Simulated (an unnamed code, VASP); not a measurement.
# LiAg: VASP beside the unnamed code

One calculation is typed for both programs; each brings its own data sets. How far apart do they land? The cell is taken from a series of runs on this material, whose earlier steps may have relaxed, scaled, displaced or heated it; both programs get it as it stands.

Main program and level: unnamed code; plane waves, with VASP 6.6.1 beside it; PBEsol.

## 1. The structure

It takes space group Pm-3m (No. 221, cubic). The conventional cell has a = 3.079 Å, b = 3.079 Å, c = 3.079 Å, α = 90.00°, β = 90.00°, γ = 90.00°. Nearest to Li lie 8 Ag at 2.67 Å. Ag has 8 Li at 2.67 Å nearest. Farther neighbours are not listed.

## 2. VASP: zone-centre phonons, PBEsol

Second derivatives magnify differences that forces hide, and they need a tight electronic threshold.

Lines of VASP's logs that name or quote its potential files are left out.

Input file INCAR:

```
SYSTEM = LiAg
PREC = Accurate
ENCUT = 750
EDIFF = 1E-08
NELM = 120
ISMEAR = 1
SIGMA = 0.2
LREAL = .FALSE.
ALGO = Normal
GGA = PS
NBANDS = 13
LASPH = .TRUE.
LORBIT = 11
LWAVE = .FALSE.
LCHARG = .FALSE.
ISIF = 2
IBRION = 8
GGA_COMPAT = .FALSE.
KPAR = 2
```

Input file POSCAR:

```
LiAg
1.0
    3.0786675380      0.0000000000      0.0000000000
    0.0000000000      3.0786675380      0.0000000000
    0.0000000000      0.0000000000      3.0786675380
Li Ag
1 1
Direct
    0.0000000000      0.0000000000      0.0000000000
    0.5000000000      0.5000000000      0.5000000000
```

Input file KPOINTS:

```
Automatic mesh
0
Gamma
16 16 16
0 0 0
```

The projector-augmented-wave data sets are Li_sv and Ag (PBE family, release 64).

Started as:

```bash
> mpirun -np 2 vasp_std
```

Numbers of over 12 decimals in the logs are rounded to 6 here.

The program printed:

```text
[banner, memory and clock lines left out]
running    2 mpi-ranks, on    1 nodes
 distrk:  each k-point on    1 cores,    2 groups
 distr:  one band on    1 cores,    1 groups

 POSCAR found type information on POSCAR LiAg
 POSCAR found :  2 types and       2 ions
|                                                                             |
|               ----> ADVICE to this user running VASP <----                  |
|                                                                             |
|     You enforced a specific xc type in the INCAR file but a different       |
|     [... a line on the potential file left out ...]
|     I HOPE YOU KNOW WHAT YOU ARE DOING!                                     |
|                                                                             |

 LDA part: xc-table for (Slater+PW92), standard interpolation
 POSCAR, INCAR and KPOINTS ok, starting setup
 FFT: planning ... GRIDC
 FFT: planning ... GRID_SOFT
 FFT: planning ... GRID
 WAVECAR not read
 entering main loop
       N       E                     dE             d eps       ncg     rms          rms(c)
DAV:   1     0.719267694951E+02    0.71927E+02   -0.80914E+03  4290   0.139E+03
DAV:   2    -0.453432679214E+01   -0.76461E+02   -0.71076E+02  4985   0.244E+02
DAV:   3    -0.640527499530E+01   -0.18709E+01   -0.18597E+01  5745   0.372E+01
DAV:   4    -0.644216485174E+01   -0.36890E-01   -0.36875E-01  5012   0.495E+00
DAV:   5    -0.644284458242E+01   -0.67973E-03   -0.67969E-03  5350   0.582E-01    0.572E+00
DAV:   6    -0.568269084554E+01    0.76015E+00   -0.44593E+00  4675   0.188E+01    0.272E+00
DAV:   7    -0.565217358958E+01    0.30517E-01   -0.99028E-02  4730   0.336E+00    0.108E+00
DAV:   8    -0.564323320775E+01    0.89404E-02   -0.36965E-03  5211   0.610E-01    0.183E-01
DAV:   9    -0.564253522346E+01    0.69798E-03   -0.85571E-04  5314   0.258E-01    0.256E-02
DAV:  10    -0.564253316923E+01    0.20542E-05   -0.17395E-05  5004   0.389E-02    0.678E-03
DAV:  11    -0.564253374305E+01   -0.57382E-06   -0.15915E-06  6033   0.121E-02    0.195E-03
DAV:  12    -0.564253369269E+01    0.50358E-07   -0.97331E-08  5840   0.331E-03    0.546E-04
DAV:  13    -0.564253369460E+01   -0.19031E-08   -0.71693E-09  3784   0.991E-04
   1 F= -.56425337E+01 E0= -.56422527E+01  d E =-.842834E-03
 Linear response reoptimize wavefunctions to high precision
DAV:   1    -0.564253369185E+01    0.27474E-08   -0.26378E-09  5148   0.309E-04
DAV:   2    -0.564253369187E+01   -0.20691E-10   -0.13931E-10  2555   0.975E-05
 Linear response DOF=           2
 Linear response progress:
  Degree of freedom:   1/  2
       N       E                     dE             d eps       ncg     rms          rms(c)
RMM:   1    -0.169974669673E+00   -0.16997E+00    0.57936E+00 13907   0.220E+01
RMM:   2    -0.179927940274E+00   -0.99533E-02   -0.20200E-02 18856   0.986E-01    0.425E-02
RMM:   3    -0.180154176379E+00   -0.22624E-03   -0.25608E-03 22318   0.288E-01    0.176E-02
RMM:   4    -0.180217681689E+00   -0.63505E-04   -0.40101E-04 22949   0.123E-01    0.357E-03
RMM:   5    -0.180305006899E+00   -0.87325E-04   -0.30832E-05 22744   0.304E-02    0.296E-03
RMM:   6    -0.180360357765E+00   -0.55351E-04   -0.15059E-05 23071   0.105E-02    0.109E-03
RMM:   7    -0.180422679573E+00   -0.62322E-04   -0.19561E-05 21265   0.817E-03    0.502E-04
RMM:   8    -0.180410386164E+00    0.12293E-04   -0.17599E-05 23132   0.326E-03    0.577E-05
RMM:   9    -0.180410566485E+00   -0.18032E-06   -0.17151E-05 25166   0.196E-03    0.582E-05
RMM:  10    -0.180410538666E+00    0.27819E-07   -0.16827E-05 24330   0.153E-03    0.533E-05
RMM:  11    -0.180412278666E+00   -0.17400E-05   -0.16362E-05 21467   0.147E-03    0.691E-05
RMM:  12    -0.180410969720E+00    0.13089E-05   -0.16433E-05 22023   0.141E-03    0.364E-05
RMM:  13    -0.180410664147E+00    0.30557E-06   -0.16259E-05 23018   0.130E-03    0.279E-05
RMM:  14    -0.180410101736E+00    0.56241E-06   -0.16036E-05 21114   0.130E-03    0.126E-05
[...]
RMM:  30    -0.180409989450E+00   -0.11031E-07   -0.14307E-05 10174   0.108E-03    0.545E-06
RMM:  31    -0.180409990064E+00   -0.61425E-09   -0.14199E-05  8266   0.107E-03    0.597E-06
RMM:  32    -0.180409978151E+00    0.11913E-07   -0.13977E-05  8362   0.107E-03    0.130E-05
RMM:  33    -0.180410013048E+00   -0.34897E-07   -0.13973E-05 11306   0.106E-03    0.713E-06
RMM:  34    -0.180409971502E+00    0.41546E-07   -0.13940E-05 14407   0.105E-03    0.851E-06
RMM:  35    -0.180409978286E+00   -0.67838E-08   -0.13864E-05  8445   0.104E-03    0.881E-06
RMM:  36    -0.180409980660E+00   -0.23743E-08   -0.13803E-05  8524   0.104E-03    0.922E-06
RMM:  37    -0.180409980670E+00   -0.10357E-10   -0.13742E-05  7759   0.103E-03    0.964E-06
 first order change of Fermi-energy   0.78597E-04
 force on displaced ion       1 direction 1 :  -2.999   0.000  -0.000
 Linear response progress:
  Degree of freedom:   2/  2
       N       E                     dE             d eps       ncg     rms          rms(c)
RMM:   1    -0.292578312044E+00   -0.29258E+00   -0.19437E-01 18148   0.366E+00
RMM:   2    -0.293163801708E+00   -0.58549E-03   -0.48156E-03 18627   0.451E-01    0.826E-02
RMM:   3    -0.292857769110E+00    0.30603E-03   -0.36425E-04 21137   0.124E-01    0.443E-02
RMM:   4    -0.292782201478E+00    0.75568E-04   -0.23870E-04 20516   0.100E-01    0.823E-03
RMM:   5    -0.292820982268E+00   -0.38781E-04   -0.13515E-05 21472   0.246E-02    0.290E-03
RMM:   6    -0.292795147602E+00    0.25835E-04   -0.29911E-06 21578   0.107E-02    0.150E-03
RMM:   7    -0.292766016734E+00    0.29131E-04   -0.40033E-07 22039   0.389E-03    0.183E-04
RMM:   8    -0.292767704590E+00   -0.16879E-05   -0.12302E-08 23938   0.110E-03    0.530E-05
RMM:   9    -0.292767498784E+00    0.20581E-06   -0.86905E-09 24651   0.356E-04    0.354E-05
RMM:  10    -0.292768131248E+00   -0.63246E-06    0.18451E-08 23440   0.133E-04    0.435E-06
RMM:  11    -0.292768128143E+00    0.31045E-08    0.23600E-09 25546   0.509E-05    0.200E-06
 first order change of Fermi-energy   0.28410E-03
 force on displaced ion       2 direction 1 :  -2.990  -0.000   0.000
 Linear response finished
```

From OUTCAR (step 2):

```text
ion  position               nearest neighbor table
   1  0.000  0.000  0.000-   2 2.67   2 2.67   2 2.67   2 2.67   2 2.67   2 2.67   2 2.67   2 2.67

  LATTYP: Found a simple cubic cell.
 ALAT       =     3.0786675380

 Subroutine GETGRP returns: Found 48 space group operations
 (whereof 48 operations were pure point group operations)

The static configuration has the point symmetry O_h .

 Found    165 irreducible k-points:

   k-points           NKPTS =    165   k-points in BZ     NKDIM =    165   number of bands    NBANDS=     13

   dimension x,y,z NGX =    28 NGY =   28 NGZ =   28
   dimension x,y,z NGXF=    56 NGYF=   56 NGZF=   56

   ENCUT  =  750.0 eV  55.12 Ry    7.42 a.u.   6.87  6.87  6.87*2*pi/ulx,y,z

   NELECT =      14.0000    total number of electrons

 k-points in reciprocal lattice and weights: Automatic mesh
   0.00000000  0.00000000  0.00000000       0.000
   0.06250000  0.00000000  0.00000000       0.001
   0.12500000  0.00000000  0.00000000       0.001
   0.18750000  0.00000000  0.00000000       0.001
   0.25000000  0.00000000  0.00000000       0.001
   0.31250000  0.00000000  0.00000000       0.001
   0.37500000  0.00000000  0.00000000       0.001
   0.43750000  0.00000000  0.00000000       0.001
   0.50000000  0.00000000  0.00000000       0.001
[...]
0.50000000  0.50000000  0.43750000       0.001
   0.50000000  0.50000000  0.50000000       0.000

 average (electrostatic) potential at core
       1 -58.4501       2 -73.4767

  Total        0.2836537      0.2836537      0.2836537      0.0000000     -0.0000000      0.0000000
  in kB       15.5743738     15.5743738     15.5743738      0.0000000     -0.0000000      0.0000000
  external PRESSURE =      15.5743738 kB  Pullay stress =       0.0000000 kB

  energy-cutoff  :      750.00
  volume of cell :       29.18
      direct lattice vectors                 reciprocal lattice vectors
     3.078667538  0.000000000  0.000000000     0.324815846  0.000000000  0.000000000
     0.000000000  3.078667538  0.000000000     0.000000000  0.324815846  0.000000000
     0.000000000  0.000000000  3.078667538     0.000000000  0.000000000  0.324815846

 POSITION                                       TOTAL-FORCE (eV/Angst)
 -----------------------------------------------------------------------------------
      0.00000      0.00000      0.00000         0.000000      0.000000      0.000000
      1.53933      1.53933      1.53933         0.000000      0.000000      0.000000
 -----------------------------------------------------------------------------------
    total drift:                                0.000000      0.000000      0.000000

 Eigenvectors and eigenvalues of the dynamical matrix
 ----------------------------------------------------

   1 f  =   10.551919 THz    66.299663 2PiTHz  351.974133 cm-1    43.639211 meV
             X         Y         Z           dx          dy          dz
      0.000000  0.000000  0.000000     0.969102   -0.000000   -0.000000
      1.539334  1.539334  1.539334    -0.246661    0.000000    0.000000

   2 f  =   10.551919 THz    66.299663 2PiTHz  351.974133 cm-1    43.639211 meV
             X         Y         Z           dx          dy          dz
      0.000000  0.000000  0.000000     0.000000   -0.969102   -0.000000
      1.539334  1.539334  1.539334     0.000000    0.246661    0.000000

   3 f  =   10.551919 THz    66.299663 2PiTHz  351.974133 cm-1    43.639211 meV
             X         Y         Z           dx          dy          dz
      0.000000  0.000000  0.000000     0.000000    0.000000    0.969102
      1.539334  1.539334  1.539334     0.000000    0.000000   -0.246661

   4 f/i=    0.003961 THz     0.024886 2PiTHz    0.132115 cm-1     0.016380 meV
             X         Y         Z           dx          dy          dz
      0.000000  0.000000  0.000000    -0.003977   -0.032685    0.244454
      1.539334  1.539334  1.539334    -0.015626   -0.128414    0.960429

   5 f/i=    0.003961 THz     0.024886 2PiTHz    0.132115 cm-1     0.016380 meV
             X         Y         Z           dx          dy          dz
      0.000000  0.000000  0.000000     0.029528    0.242664    0.032926
      1.539334  1.539334  1.539334     0.116013    0.953397    0.129361

   6 f/i=    0.003961 THz     0.024886 2PiTHz    0.132115 cm-1     0.016380 meV
             X         Y         Z           dx          dy          dz
      0.000000  0.000000  0.000000    -0.244855    0.029795   -0.000000
      1.539334  1.539334  1.539334    -0.962006    0.117060    0.000000

 ELASTIC MODULI CONTR FROM IONIC RELAXATION (kBar)
 Direction    XX          YY          ZZ          XY          YZ          ZX
 --------------------------------------------------------------------------------
 XX           0.0000      0.0000      0.0000      0.0000      0.0000      0.0000
 YY           0.0000      0.0000      0.0000      0.0000      0.0000      0.0000
 ZZ           0.0000      0.0000      0.0000      0.0000      0.0000      0.0000
 XY           0.0000      0.0000      0.0000      0.0000      0.0000      0.0000
 YZ           0.0000      0.0000      0.0000      0.0000      0.0000      0.0000
 ZX           0.0000      0.0000      0.0000      0.0000      0.0000      0.0000
 --------------------------------------------------------------------------------
```

(Part 1 of 2 ends here.)

[Lines on the potential files, build, host, timing and source positions are cut from VASP's logs without a mark.]

[Logs are printed without paths, hosts, clocks, repeated set-up lines and the standing remarks that a program may print on its own settings, such as how far it seeks lower states.]

[Hosts, paths, dates, database ids (printed as entryN), source tags and the programs' standing remarks are cut or masked in the printed files.]

[VASP runs that did not converge can be left out without a line of their own.]
